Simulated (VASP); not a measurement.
# YB6 (Pm-3m) in VASP: a series of runs

Runs on YB6. Level: PBEsol. Tasks: single point.

Everything below comes from runs of VASP 6.6.1. Logs are shortened: lines on timing, memory, paths and dates and some standing lists are left out, and cuts for length are marked.

### Step 1. The cell of the first run

The structure is cubic, space group Pm-3m (No. 221). The conventional cell has a = 4.029 Å, b = 4.029 Å, c = 4.029 Å, α = 90.00°, β = 90.00°, γ = 90.00°. Y (site symmetry m-3m) has 24 B at 2.97 Å and 6 Y at 4.03 Å within 4.1 Å. Within 2.2 Å of B (site symmetry 4mm) lie 5 B at 1.67 Å.

### Step 2. Single point, PBEsol

The input, INCAR:

```
SYSTEM = YB6
  ALGO = Normal
  EDIFF = 1E-7
  ENCUT = 520
  GGA = PS
  ISIF = 2
  ISMEAR = 1
  LASPH = .True.
  LCHARG = .False.
  LREAL = .False.
  LWAVE = .False.
  NBANDS = 24
  NELM = 80
  PREC = Accurate
  SIGMA = 0.1
```

The input, KPOINTS:

```
k-points
0
Gamma
  7 7 7
  0 0 0
```

The input, POSCAR:

```
YB6
1.0
    4.0290376651      0.0000000000      0.0000000000
    0.0000000000      4.0290376651      0.0000000000
    0.0000000000      0.0000000000      4.0290376651
Y B
1 6
Direct
    0.0000000000      0.0000000000      0.0000000000
    0.2070000000      0.5000000000      0.5000000000
    0.5000000000      0.2070000000      0.5000000000
    0.7930000000      0.5000000000      0.5000000000
    0.5000000000      0.7930000000      0.5000000000
    0.5000000000      0.5000000000      0.2070000000
    0.5000000000      0.5000000000      0.7930000000
```

Potentials or basis: VASP PAW PBE potentials, release 64 (Y_sv, B).

Run with:

```
$ cat potpaw_PBE.64/Y_sv/POTCAR potpaw_PBE.64/B/POTCAR > POTCAR
$ mpirun -np 1 vasp_std > vasp.out
```

OUTCAR:

```text
SYSTEM = YB6
   EDIFF = 1E-7
   ENCUT = 520
   GGA = PS
   ISIF = 2
   ISMEAR = 1
   LASPH = .True.
   LREAL = .False.
   NELM = 80
   PREC = Accurate

 ion  position               nearest neighbor table
   1  0.000  0.000  0.000-   6 2.97   7 2.97   6 2.97   7 2.97   6 2.97   7 2.97   6 2.97   7 2.97
                             4 2.97   5 2.97   2 2.97   4 2.97   4 2.97   5 2.97   2 2.97   4 2.97
   2  0.207  0.500  0.500-   4 1.67   3 1.67   5 1.67   6 1.67   7 1.67   1 2.97   1 2.97   1 2.97
                             1 2.97
   3  0.500  0.207  0.500-   5 1.67   4 1.67   2 1.67   6 1.67   7 1.67   1 2.97   1 2.97   1 2.97
                             1 2.97
   4  0.793  0.500  0.500-   2 1.67   3 1.67   5 1.67   6 1.67   7 1.67   1 2.97   1 2.97   1 2.97
                             1 2.97
   5  0.500  0.793  0.500-   3 1.67   2 1.67   4 1.67   6 1.67   7 1.67   1 2.97   1 2.97   1 2.97
                             1 2.97
   6  0.500  0.500  0.207-   7 1.67   3 1.67   4 1.67   5 1.67   2 1.67   1 2.97   1 2.97   1 2.97
                             1 2.97
   7  0.500  0.500  0.793-   6 1.67   3 1.67   4 1.67   5 1.67   2 1.67   1 2.97   1 2.97   1 2.97
                             1 2.97

  LATTYP: Found a simple cubic cell.
 ALAT       =     4.0290376651

  Lattice vectors:

 A1 = (   4.0290376651,   0.0000000000,   0.0000000000)
 A2 = (   0.0000000000,   4.0290376651,   0.0000000000)
 A3 = (   0.0000000000,   0.0000000000,   4.0290376651)

Analysis of symmetry for initial positions (statically):
=====================================================================
 Subroutine PRICEL returns:
 Original cell was already a primitive cell.

 Routine SETGRP: Setting up the symmetry group for a
 simple cubic supercell.

 Subroutine GETGRP returns: Found 48 space group operations
 (whereof 48 operations were pure point group operations)
 out of a pool of 48 trial point group operations.

The static configuration has the point symmetry O_h .

Analysis of symmetry for dynamics (positions and initial velocities):
=====================================================================
 Subroutine PRICEL returns:
 Original cell was already a primitive cell.

 Routine SETGRP: Setting up the symmetry group for a
 simple cubic supercell.

 Subroutine GETGRP returns: Found 48 space group operations
 (whereof 48 operations were pure point group operations)
 out of a pool of 48 trial point group operations.

The dynamic configuration has the point symmetry O_h .

 Subroutine INISYM returns: Found 48 space group operations
 (whereof 48 operations are pure point group operations),
 and found     1 'primitive' translations

----------------------------------------------------------------------------------------
[... 108 lines left out ...]
   PSTRESS=    0.0 pullay stress
   NELECT =      29.0000    total number of electrons
   NUPDOWN=      -1.0000    fix difference up-down
   EMIN   =  10.00;   EMAX   =-10.00  energy-range for DOS
   EFERMI =   0.00;   METHOD = LEGACY
   ISMEAR =     1;   SIGMA  =   0.10  broadening in eV -4-tet -1-fermi 0-gaus
   EFERMI_NEDOS =   21; number of points for ismear=-14 and -15
   IALGO  =     38    algorithm
   IMIX   =      4    mixing-type and parameters
     AMIX     =   0.40;   BMIX     =  1.00
     AMIX_MAG =   1.60;   BMIX_MAG =  1.00
  volume/ion in A,a.u.               =       9.34        63.05
  Fermi-wavevector in a.u.,A,eV,Ry     =   1.248359  2.359056 21.203322  1.558400
  Thomas-Fermi vector in A             =   2.382449
   LORBIT       =      0    0 simple, 1 ext, 2 COOP (PROOUT), +10 PAW based schemes
   GGA     = PS    functional components
   LHFCALC =     F    Hartree Fock is set to
   AEXX    =    0.0000 exact exchange contribution
   IVDW    =     0    specifies the selected vdW correction
   LEPSILON=     F    determine dielectric tensor
   LRPA    =     F    only Hartree local field effects (RPA)
 non-spin polarized calculation
 Methfessel and Paxton  Order N= 1 SIGMA  =   0.10
  energy-cutoff  :      520.00
  volume of cell :       65.40
 maximum number of plane-waves:      1791
 NGX is ok and might be reduce to    30
   NGX = 15   NGY = 15   NGZ = 15

 number of electron      29.0000000 magnetization

 Free energy of the ion-electron system (eV)
  ---------------------------------------------------
  ext. energy  EPLUGINS =         0.00000000
  ---------------------------------------------------
  free energy    TOTEN  =       -51.48938969 eV

  energy without entropy =      -51.48536091  energy(sigma->0) =      -51.48804676

 E-fermi :   6.8908     XC(G=0): -11.4635

 val. band max:        6.8904876613   @ k =   0.1429   0.1429   0.0000
 cond. band min:       6.9129088130   @ k =   0.4286   0.2857   0.1429
 fundamental gap:      0.0224211517
 Fermi energy:         6.8907527302

 k-point     1 :       0.0000    0.0000    0.0000
  band No.  band energies     occupation
      1     -37.1547      2.00000
      2     -17.1184      2.00000
      3     -17.1184      2.00000
      4     -17.1184      2.00000
      5     -10.0689      2.00000
      6      -2.2342      2.00000
[... 529 lines left out ...]
     23      13.2793      0.00000
     24      13.2793      0.00000

------------------------ aborting loop because EDIFF is reached ----------------------------------------

  FORCE on cell =-STRESS in cart. coord.  units (eV):
  Direction    XX          YY          ZZ          XY          YZ          ZX
  --------------------------------------------------------------------------------------
  -------------------------------------------------------------------------------------
  Total        4.1419903      4.1419903      4.1419903      0.0000000      0.0000000     -0.0000000
  in kB      101.4648648    101.4648648    101.4648648      0.0000000      0.0000000     -0.0000000
  external PRESSURE =     101.4648648 kB  Pullay stress =       0.0000000 kB

 VOLUME and BASIS-vectors are now :
 -----------------------------------------------------------------------------
  energy-cutoff  :      520.00
  volume of cell :       65.40
      direct lattice vectors                 reciprocal lattice vectors
     4.029037665  0.000000000  0.000000000     0.248198226  0.000000000  0.000000000
     0.000000000  4.029037665  0.000000000     0.000000000  0.248198226  0.000000000
     0.000000000  0.000000000  4.029037665     0.000000000  0.000000000  0.248198226

 POSITION                                       TOTAL-FORCE (eV/Angst)
 -----------------------------------------------------------------------------------
      0.00000      0.00000      0.00000        -0.000000     -0.000000      0.000000
      0.83401      2.01452      2.01452        -2.818214      0.000000     -0.000000
      2.01452      0.83401      2.01452         0.000000     -2.818214      0.000000
      3.19503      2.01452      2.01452         2.818214     -0.000000     -0.000000
      2.01452      3.19503      2.01452        -0.000000      2.818214     -0.000000
      2.01452      2.01452      0.83401         0.000000      0.000000     -2.818214
      2.01452      2.01452      3.19503        -0.000000      0.000000      2.818214
 -----------------------------------------------------------------------------------
    total drift:                                0.000000     -0.000000     -0.000000

  FREE ENERGIE OF THE ION-ELECTRON SYSTEM (eV)
  ---------------------------------------------------
  free  energy   TOTEN  =       -51.4893896932 eV

  energy  without entropy=      -51.4853609068  energy(sigma->0) =      -51.48804676
```

OSZICAR:

```text
N       E                     dE             d eps       ncg     rms          rms(c)
DAV:   1     0.849843727616E+02    0.84984E+02   -0.13982E+04   960   0.113E+03
DAV:   2    -0.560954934801E+02   -0.14108E+03   -0.13391E+03  1312   0.247E+02
DAV:   3    -0.611226648208E+02   -0.50272E+01   -0.49928E+01  1432   0.385E+01
DAV:   4    -0.612087634187E+02   -0.86099E-01   -0.85985E-01  1272   0.450E+00
DAV:   5    -0.612102019402E+02   -0.14385E-02   -0.14383E-02  1392   0.524E-01    0.162E+01
DAV:   6    -0.523963857760E+02    0.88138E+01   -0.99716E+00  1136   0.185E+01    0.134E+01
DAV:   7    -0.515250161845E+02    0.87137E+00   -0.55209E+00  1208   0.113E+01    0.128E+01
DAV:   8    -0.516296568099E+02   -0.10464E+00   -0.14800E+00  1088   0.624E+00    0.285E+00
DAV:   9    -0.515013540064E+02    0.12830E+00   -0.49601E-01  1032   0.377E+00    0.760E-01
DAV:  10    -0.514907935720E+02    0.10560E-01   -0.34532E-02  1200   0.102E+00    0.124E+00
DAV:  11    -0.514895278250E+02    0.12657E-02   -0.50577E-03  1152   0.406E-01    0.168E-01
DAV:  12    -0.514894298264E+02    0.97999E-04   -0.13092E-03  1232   0.192E-01    0.552E-02
DAV:  13    -0.514893959587E+02    0.33868E-04   -0.13366E-04  1120   0.636E-02    0.502E-02
DAV:  14    -0.514893898817E+02    0.60770E-05   -0.15212E-05  1168   0.219E-02    0.344E-03
DAV:  15    -0.514893896052E+02    0.27654E-06   -0.19931E-06  1216   0.808E-03    0.116E-02
DAV:  16    -0.514893896932E+02   -0.88016E-07   -0.28661E-07  1136   0.327E-03
   1 F= -.51489390E+02 E0= -.51488047E+02  d E =-.402879E-02
```

Run time: 62 s. Hardware: 1 thread of Intel Xeon 8259CL, shared host; peak memory 0.19 GiB.

Results:

- Free energy: -51.4894 eV
- Pressure: 10.1 GPa
- Largest force: 2.818 eV/Å
- Band gap on the k mesh: zero (an odd number of electrons rules out a gap without spin polarisation)

Forces in eV/Å, atoms in the order of the input:
```
Y    0.000  0.000  0.000
B   -2.818  0.000  0.000
B    0.000 -2.818  0.000
B    2.818  0.000  0.000
B    0.000  2.818  0.000
B    0.000  0.000 -2.818
B    0.000  0.000  2.818
```

Caveat: the cell stands under pressure; the PAW data sets were made with another functional, which shifts forces and pressure a little.

(Part 1 of 2 ends here.)
